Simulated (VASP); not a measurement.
# ScZn3 (Fm-3m) in VASP: further runs, part 2 of 2

VASP 6.6.1. Earlier steps stand in the parts before.

## Step 5: Single point, PBEsol

This run uses another cell than the first one, of 17.30 Å³/atom.

The input, INCAR:

```
SYSTEM = ScZn3
  PREC = Accurate
  ENCUT = 500
  EDIFF = 1E-6
  ISMEAR = -1
  SIGMA = 0.1
  LREAL = .False.
  LASPH = .True.
  NELM = 120
  ALGO = Normal
  ISIF = 2
  LWAVE = .False.
  LCHARG = .False.
  GGA = PS
  NBANDS = 32
  GGA_COMPAT = .False.
```

The input, KPOINTS:

```
regular mesh
0
Gamma
  6 6 6
  0 0 0
```

The input, POSCAR:

```
ScZn3
1.0
    0.0000000000      3.2582765691      3.2582765691
    3.2582765691      0.0000000000      3.2582765691
    3.2582765691      3.2582765691      0.0000000000
Sc Zn
1 3
Direct
    0.0000000000      0.0000000000      0.0000000000
    0.2500000000      0.2500000000      0.2500000000
    0.7500000000      0.7500000000      0.7500000000
    0.5000000000      0.5000000000      0.5000000000
```

Potentials or basis: VASP PAW PBE potentials, release 64 (Sc_sv, Zn).

On the command line:

```sh
$ cat potpaw_PBE.64/Sc_sv/POTCAR potpaw_PBE.64/Zn/POTCAR > POTCAR
$ mpirun -np 1 vasp_std > vasp.out
```

OUTCAR:

```text
SYSTEM = ScZn3
   PREC = Accurate
   ENCUT = 500
   EDIFF = 1E-6
   ISMEAR = -1
   LREAL = .False.
   LASPH = .True.
   NELM = 120
   ISIF = 2
   GGA = PS

 ion  position               nearest neighbor table
   1  0.000  0.000  0.000-   3 2.82   3 2.82   3 2.82   2 2.82   3 2.82   2 2.82   2 2.82   2 2.82

   2  0.250  0.250  0.250-   1 2.82   1 2.82   1 2.82   1 2.82   4 2.82   4 2.82   4 2.82   4 2.82

   3  0.750  0.750  0.750-   4 2.82   4 2.82   4 2.82   1 2.82   4 2.82   1 2.82   1 2.82   1 2.82

   4  0.500  0.500  0.500-   2 2.82   2 2.82   2 2.82   2 2.82   3 2.82   3 2.82   3 2.82   3 2.82

  LATTYP: Found a face centered cubic cell.
 ALAT       =     6.5165531382

  Lattice vectors:

 A1 = (   0.0000000000,   3.2582765691,   3.2582765691)
 A2 = (   3.2582765691,   0.0000000000,   3.2582765691)
 A3 = (   3.2582765691,   3.2582765691,   0.0000000000)

Analysis of symmetry for initial positions (statically):
=====================================================================
 Subroutine PRICEL returns:
 Original cell was already a primitive cell.

 Routine SETGRP: Setting up the symmetry group for a
 face centered cubic supercell.

 Subroutine GETGRP returns: Found 48 space group operations
 (whereof 48 operations were pure point group operations)
 out of a pool of 48 trial point group operations.

The static configuration has the point symmetry O_h .

Analysis of symmetry for dynamics (positions and initial velocities):
=====================================================================
 Subroutine PRICEL returns:
 Original cell was already a primitive cell.

 Routine SETGRP: Setting up the symmetry group for a
 face centered cubic supercell.

 Subroutine GETGRP returns: Found 48 space group operations
 (whereof 48 operations were pure point group operations)
[... 113 lines left out ...]
   EFERMI_NEDOS =   21; number of points for ismear=-14 and -15
   IALGO  =     38    algorithm
   IMIX   =      4    mixing-type and parameters
     AMIX     =   0.40;   BMIX     =  1.00
     AMIX_MAG =   1.60;   BMIX_MAG =  1.00
  volume/ion in A,a.u.               =      17.30       116.72
  Fermi-wavevector in a.u.,A,eV,Ry     =   1.439161  2.719621 28.180191  2.071186
  Thomas-Fermi vector in A             =   2.558048
   LORBIT       =      0    0 simple, 1 ext, 2 COOP (PROOUT), +10 PAW based schemes
   GGA     = PS    functional components
   LHFCALC =     F    Hartree Fock is set to
   AEXX    =    0.0000 exact exchange contribution
   IVDW    =     0    specifies the selected vdW correction
   LEPSILON=     F    determine dielectric tensor
   LRPA    =     F    only Hartree local field effects (RPA)
 non-spin polarized calculation
  energy-cutoff  :      500.00
  volume of cell :       69.18
 maximum number of plane-waves:      1807
 NGX is ok and might be reduce to    36
   NGX = 17   NGY = 17   NGZ = 17

 number of electron      47.0000031 magnetization

 Free energy of the ion-electron system (eV)
  ---------------------------------------------------
  ext. energy  EPLUGINS =         0.00000000
  ---------------------------------------------------
  free energy    TOTEN  =       -12.38906812 eV

  energy without entropy =      -12.33073383  energy(sigma->0) =      -12.35990098

 E-fermi :   3.1823     XC(G=0): -11.1935

 val. band max:        3.1420396783   @ k =   0.5000   0.3333   0.1667
 cond. band min:       3.2163441449   @ k =  -0.1667   0.1667   0.0000
 fundamental gap:      0.0743044666
 Fermi energy:         3.1823367562

 k-point     1 :       0.0000    0.0000    0.0000
  band No.  band energies     occupation
      1     -46.3673      2.00000
      2     -25.1119      2.00000
      3     -25.1119      2.00000
      4     -25.1119      2.00000
      5      -5.7048      2.00000
      6      -4.5137      2.00000
[... 549 lines left out ...]
     31       9.4494      0.00000
     32      10.5890      0.00000

------------------------ aborting loop because EDIFF is reached ----------------------------------------

  FORCE on cell =-STRESS in cart. coord.  units (eV):
  Direction    XX          YY          ZZ          XY          YZ          ZX
  --------------------------------------------------------------------------------------
  -------------------------------------------------------------------------------------
  Total       -3.5068925     -3.5068925     -3.5068925      0.0000000     -0.0000000      0.0000000
  in kB      -81.2155536    -81.2155536    -81.2155536      0.0000000     -0.0000000      0.0000000
  external PRESSURE =     -81.2155536 kB  Pullay stress =       0.0000000 kB

 VOLUME and BASIS-vectors are now :
 -----------------------------------------------------------------------------
  energy-cutoff  :      500.00
  volume of cell :       69.18
      direct lattice vectors                 reciprocal lattice vectors
     0.000000000  3.258276569  3.258276569    -0.153455359  0.153455359  0.153455359
     3.258276569  0.000000000  3.258276569     0.153455359 -0.153455359  0.153455359
     3.258276569  3.258276569  0.000000000     0.153455359  0.153455359 -0.153455359

 POSITION                                       TOTAL-FORCE (eV/Angst)
 -----------------------------------------------------------------------------------
      0.00000      0.00000      0.00000         0.000000      0.000000      0.000000
      1.62914      1.62914      1.62914        -0.000000     -0.000000      0.000000
      4.88741      4.88741      4.88741         0.000000      0.000000     -0.000000
      3.25828      3.25828      3.25828         0.000000      0.000000      0.000000
 -----------------------------------------------------------------------------------
    total drift:                                0.000000      0.000000      0.000000

  FREE ENERGIE OF THE ION-ELECTRON SYSTEM (eV)
  ---------------------------------------------------
  free  energy   TOTEN  =       -12.3890681179 eV

  energy  without entropy=      -12.3307338339  energy(sigma->0) =      -12.35990098
```

Run time: 88 s. Hardware: 1 thread of AMD EPYC 7R13, shared host; peak memory 0.18 GiB.

Results:

```yaml
Free_energy: -12.3891 eV
Pressure: -8.1 GPa
Band_gap_on_the_k_mesh: zero (an odd number of electrons rules out a gap without spin polarisation)
```

Levels at points of the mesh, in eV from the Fermi level:
```csv
k point,band 19,band 20,band 21,band 22,band 23,band 24,band 25,band 26,band 27,band 28
"(0.00, 0.00, 0.00)",-6.94,-6.94,-0.69,-0.69,-0.69,1.11,1.43,1.43,2.81,2.81
"(0.50, 0.00, 0.00)",-6.88,-5.92,-5.85,-0.99,-0.99,0.86,1.00,1.50,1.50,2.37
"(0.50, 0.50, 0.00)",-6.87,-5.09,-5.05,-2.74,-1.56,-1.56,1.04,1.49,1.49,1.68
```

Caveat: the cell stands under tension; the PAW data sets were made with another functional, which shifts forces and pressure a little.

## Step 6: The runs side by side

```csv
cell,gap on the mesh (eV),pressure (GPa)
"a = 4.501 Å, angles 60.0°, 4 atoms",none,-4.1
"a = 4.537 Å, angles 60.0°, 4 atoms",none,-5.7
"a = 4.573 Å, angles 60.0°, 4 atoms",none,-7.0
"a = 4.608 Å, angles 60.0°, 4 atoms",none,-8.1
```

Alike in all rows: task single point; level PBEsol; potentials or basis VASP PAW PBE potentials, release 64 (Sc_sv, Zn); no spin polarisation; k mesh 6 × 6 × 6; cutoff (eV) 500; smearing fermi-dirac 0.1 eV.

Caveats: the cell stands under tension; the PAW data sets were made with another functional, which shifts forces and pressure a little.

Total energies depend on the potentials used, so only differences within one code and one set of settings carry meaning.

The gap in the log of VASP goes by the Fermi energy; the results here count the filled bands.